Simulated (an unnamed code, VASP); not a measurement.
# Cross-check of PmCl between VASP and the unnamed code

One calculation is typed for both programs; each brings its own data sets and cutoff. How far apart do they land? The cell is invented: As first built, before any earlier steps moved the atoms (in the runner's words): it takes the PmI structure with some of its atoms replaced by other elements, volume scaled by an estimate. It may not be a known or stable phase. The cell is taken from a series of VASP runs on this material, whose earlier steps may have relaxed, scaled or displaced it; both programs get it as it stands.

Calculated with the unnamed code; plane waves, with VASP 6.6.1 beside it; single point at LDA, band structure at LDA and band structure at r2SCAN.

In doubt: too few empty bands were carried, so the values of those runs are not to be relied on; a part-filled 4f shell, where there is one, can sit in one of many states, so energies may not be the lowest and differences between runs may mislead; derivatives with an open 4f shell can jump between states, which bears on forces and vibrations.

## 1. The starting structure

Symmetry: P-6m2, No. 187, hexagonal system. The conventional cell has a = 3.538 Å, b = 3.538 Å, c = 4.027 Å, α = 90.00°, β = 90.00°, γ = 120.00°. Nearest to Pm lie 6 Cl at 2.87 Å. Cl has 6 Pm at 2.87 Å nearest. As first built, before any earlier steps moved the atoms (in the runner's words): sites of the PmI structure (space group 187) filled with other elements, volume scaled by an estimate. Farther neighbours and most contacts between anions are not listed.

As a file:

```xyz
2
Lattice="3.5380 0.0000 0.0000 -1.7690 3.0640 0.0000 0.0000 0.0000 4.0270" Properties=species:S:1:pos:R:3 pbc="T T T"
Pm    0.0000    0.0000    0.0000
Cl    0.0000    2.0427    2.0135
```

## 2. VASP: single point, LDA

A single point gives forces, pressure and levels at one fixed geometry, so differences don't come from the geometry; what else differs is listed under the comparison.

Lines of VASP's logs that name or quote its potential files are left out.

INCAR

```
SYSTEM = PmCl
PREC = Accurate
ENCUT = 450
EDIFF = 1E-06
NELM = 100
ISMEAR = -1
SIGMA = 0.05
LREAL = .FALSE.
ALGO = Normal
GGA = CA
ISPIN = 2
MAGMOM = 4 0
LMAXMIX = 6
LORBIT = 11
LWAVE = .FALSE.
LCHARG = .TRUE.
ISIF = 2
LELF = .TRUE.
LVHAR = .TRUE.
```

POSCAR

```
PmCl
1.0
    3.5380209137      0.0000000000      0.0000000000
   -1.7690104568      3.0640163969      0.0000000000
    0.0000000000      0.0000000000      4.0269619329
Pm Cl
1 1
Direct
    0.0000000000      0.0000000000      0.0000000000
    0.3333333300      0.6666666700      0.5000000000
```

KPOINTS

```
Automatic mesh
0
Gamma
7 7 6
0 0 0
```

Potentials, in the order of the species: Pm and Cl (PBE family, release 64).

Command:

```sh
mpirun -np 1 vasp_std
```

Numbers of over 12 decimals in the logs are rounded to 6 here.

The log of the run:

```text
[banner, memory and clock lines left out]
running    1 mpi-ranks, on    1 nodes
 distrk:  each k-point on    1 cores,    1 groups
 distr:  one band on    1 cores,    1 groups

 POSCAR found type information on POSCAR PmCl
 POSCAR found :  2 types and       2 ions
|                                                                             |
|               ----> ADVICE to this user running VASP <----                  |
|                                                                             |
|     You enforced a specific xc type in the INCAR file but a different       |
|     [... a line on the potential file left out ...]
|     I HOPE YOU KNOW WHAT YOU ARE DOING!                                     |
|                                                                             |

 LDA part: xc-table for (Slater(with rela. corr.)+CA(PZ))
 , standard interpolation
 POSCAR, INCAR and KPOINTS ok, starting setup
 FFT: planning ... GRIDC
 FFT: planning ... GRID_SOFT
 FFT: planning ... GRID
 WAVECAR not read
 entering main loop
       N       E                     dE             d eps       ncg     rms          rms(c)
DAV:   1     0.175446156244E+03    0.17545E+03   -0.91667E+03  2184   0.183E+03
DAV:   2     0.955203497450E+01   -0.16589E+03   -0.15661E+03  2714   0.278E+02
DAV:   3    -0.115178974435E+02   -0.21070E+02   -0.20545E+02  3063   0.125E+02
DAV:   4    -0.125851968640E+02   -0.10673E+01   -0.98995E+00  3428   0.247E+01
DAV:   5    -0.126367207086E+02   -0.51524E-01   -0.51179E-01  3408   0.479E+00    0.290E+01
DAV:   6    -0.160093690196E+02   -0.33726E+01   -0.17218E+01  3222   0.370E+01    0.180E+01
DAV:   7    -0.145661110549E+02    0.14433E+01   -0.22991E+01  3247   0.414E+01    0.251E+01
DAV:   8    -0.138460376069E+02    0.72007E+00   -0.14419E+00  3641   0.127E+01    0.104E+01
DAV:   9    -0.136897198755E+02    0.15632E+00   -0.11200E+00  3230   0.938E+00    0.301E+00
DAV:  10    -0.136722607679E+02    0.17459E-01   -0.43012E-02  3760   0.204E+00    0.177E+00
DAV:  11    -0.136760466084E+02   -0.37858E-02   -0.17565E-01  3372   0.209E+00    0.128E+00
DAV:  12    -0.136728144704E+02    0.32321E-02   -0.60480E-03  3342   0.555E-01    0.874E-01
DAV:  13    -0.136737857253E+02   -0.97125E-03   -0.42443E-02  3837   0.138E+00    0.397E-01
DAV:  14    -0.136736782692E+02    0.10746E-03   -0.58960E-03  3717   0.621E-01    0.369E-01
DAV:  15    -0.136734398571E+02    0.23841E-03   -0.23170E-03  3436   0.359E-01    0.972E-02
DAV:  16    -0.136734184245E+02    0.21433E-04   -0.96027E-05  3750   0.619E-02    0.685E-02
DAV:  17    -0.136734155520E+02    0.28724E-05   -0.29987E-04  3449   0.114E-01    0.945E-02
DAV:  18    -0.136734041182E+02    0.11434E-04   -0.18595E-04  3394   0.103E-01    0.448E-02
DAV:  19    -0.136733967934E+02    0.73247E-05   -0.83555E-05  3098   0.636E-02    0.239E-02
DAV:  20    -0.136733994808E+02   -0.26874E-05   -0.19381E-05  2481   0.325E-02    0.883E-03
DAV:  21    -0.136733990424E+02    0.43847E-06   -0.11770E-06  1427   0.989E-03
   1 F= -.13673399E+02 E0= -.13618922E+02  d E =-.108953E+00  mag=     5.2277
```

Parts of OUTCAR (step 2):

```text
ion  position               nearest neighbor table
   1  0.000  0.000  0.000-   2 2.87   2 2.87   2 2.87   2 2.87   2 2.87   2 2.87
   2  0.333  0.667  0.500-   1 2.87   1 2.87   1 2.87   1 2.87   1 2.87   1 2.87

  LATTYP: Found a hexagonal cell.
 ALAT       =     3.5380209137
 C/A-ratio  =     1.1381961925

 Subroutine GETGRP returns: Found 12 space group operations
 (whereof 12 operations were pure point group operations)

The static configuration has the point symmetry D_3h.

 Found     32 irreducible k-points:

   k-points           NKPTS =     32   k-points in BZ     NKDIM =     32   number of bands    NBANDS=     17

   dimension x,y,z NGX =    24 NGY =   24 NGZ =   28
   dimension x,y,z NGXF=    48 NGYF=   48 NGZF=   56

   ENCUT  =  450.0 eV  33.07 Ry    5.75 a.u.   6.12  6.12  6.97*2*pi/ulx,y,z

   NELECT =      22.0000    total number of electrons

 k-points in reciprocal lattice and weights: Automatic mesh
   0.00000000  0.00000000  0.00000000       0.003
   0.14285714  0.00000000  0.00000000       0.020
   0.28571429  0.00000000  0.00000000       0.020
   0.42857143  0.00000000  0.00000000       0.020
   0.14285714  0.14285714  0.00000000       0.020
   0.28571429  0.14285714  0.00000000       0.041
   0.42857143  0.14285714  0.00000000       0.020
   0.28571429  0.28571429  0.00000000       0.020
   0.00000000  0.00000000  0.16666667       0.007
[...]
0.42857143  0.14285714  0.50000000       0.020
   0.28571429  0.28571429  0.50000000       0.020

 average (electrostatic) potential at core
       1 -73.5802       2 -90.1765

 E-fermi :   8.3759

 spin component 1
 k-point     1 :       0.0000    0.0000    0.0000
  band No.  band energies     occupation
    ...
     10       7.6748      1.00000
     11       8.1554      0.98798
     12       8.1554      0.98798
     13       8.2976      0.82710
     14       8.2976      0.82710
     15       8.3849      0.45508
     16       8.4045      0.36061
     17       9.2607      0.00000

 k-point     2 :       0.1429    0.0000    0.0000
  band No.  band energies     occupation
    ...
     10       7.7888      0.99999
     11       8.1462      0.98999
     12       8.1863      0.97795
     13       8.2337      0.94498
     14       8.3113      0.78422
     15       8.4052      0.35741
     16       8.4086      0.34182
     17       9.9296      0.00000

 k-point     3 :       0.2857    0.0000    0.0000
  band No.  band energies     occupation
    ...
     10       7.9299      0.99987
     11       8.1140      0.99471
     12       8.1276      0.99307
     13       8.2667      0.89869
     14       8.3756      0.50115
     15       8.4265      0.26655
     16       8.4604      0.15558
     17      10.1335      0.00000

 k-point     4 :       0.4286    0.0000    0.0000
  band No.  band energies     occupation
    ...
      9       6.5839      1.00000
     10       8.0552      0.99836
     11       8.1079      0.99532
     12       8.1341      0.99212
     13       8.3464      0.64339
     14       8.4140      0.31789
     15       8.4247      0.27371
     16       8.5044      0.07099
     17      10.8358      0.00000

 k-point     5 :       0.1429    0.1429    0.0000
  band No.  band energies     occupation
    ...
     10       7.7460      1.00000
     11       8.1335      0.99222
     12       8.1386      0.99139
     13       8.2415      0.93629
     14       8.3566      0.59517
     15       8.4249      0.27290
     16       8.4931      0.08753
     17       9.6026      0.00000

 k-point     6 :       0.2857    0.1429    0.0000
  band No.  band energies     occupation
    ...
      9       7.2715      1.00000
     10       7.9719      0.99969
     11       8.1124      0.99488
     12       8.1169      0.99440
     13       8.3288      0.71922
     14       8.4146      0.31542
     15       8.4152      0.31269
     16       8.6300      0.00617
     17       9.9726      0.00000

  Total        0.0265838      0.0265838     -0.0006126      0.0000000     -0.0000000     -0.0000000
  in kB        0.9756599      0.9756601     -0.0224834      0.0000000     -0.0000000     -0.0000000
  external PRESSURE =       0.6429455 kB  Pullay stress =       0.0000000 kB

  energy-cutoff  :      450.00
  volume of cell :       43.65
      direct lattice vectors                 reciprocal lattice vectors
     3.538020914  0.000000000  0.000000000     0.282643892  0.163184505  0.000000000
    -1.769010457  3.064016397  0.000000000     0.000000000  0.326369011  0.000000000
     0.000000000  0.000000000  4.026961933     0.000000000  0.000000000  0.248326162

 POSITION                                       TOTAL-FORCE (eV/Angst)
 -----------------------------------------------------------------------------------
      0.00000      0.00000      0.00000         0.000000      0.000000      0.000000
     -0.00000      2.04268      2.01348        -0.000000     -0.000000      0.000000
 -----------------------------------------------------------------------------------
    total drift:                                0.000016     -0.000010     -0.000000

  FREE ENERGIE OF THE ION-ELECTRON SYSTEM (eV)
  ---------------------------------------------------
  free  energy   TOTEN  =       -13.6733990424 eV

  energy  without entropy=      -13.5644458416  energy(sigma->0) =      -13.61892244

 total charge
# of ion       s       p       d       f       tot
--------------------------------------------------
    1        1.996   5.515   0.543   4.502  12.555
    2        1.577   3.497   0.000   0.000   5.073
--------------------------------------------------
tot          3.572   9.012   0.543   4.502  17.629

 magnetization (x)
# of ion       s       p       d       f       tot
--------------------------------------------------
    1        0.002   0.023   0.171   4.457   4.653
    2       -0.001  -0.023   0.000   0.000  -0.024
--------------------------------------------------
tot          0.001   0.000   0.171   4.457   4.629

[... 6 further parts left out ...]
```

The cell holds one magnetic atom, so no antiferromagnetic order fits into it. With spin, VASP writes an ELF for each channel. The k-mesh is coarse for a metal. Without U or exact exchange, f electrons of an open shell come out too delocalised. The PAW data sets were made with PBE, a small mismatch for LDA. Oxides and halides of Pm are often magnetic insulators, and a metal at this level, without U or exact exchange, may be an artefact.

(Part 1 of 3 ends here.)

[Lines on the potential files, build, host, timing and source positions are cut from VASP's logs without a mark.]

[Logs are printed without paths, hosts, clocks, repeated set-up lines and the standing remarks that a program may print on its own settings, such as how far it seeks lower states.]

[Hosts, paths, dates, database ids (printed as entryN), source tags and the programs' standing remarks are cut or masked in the printed files.]

[The remark on too few empty bands rests on warnings of the unnamed-code runs; the VASP runs of these pairs gave none.]
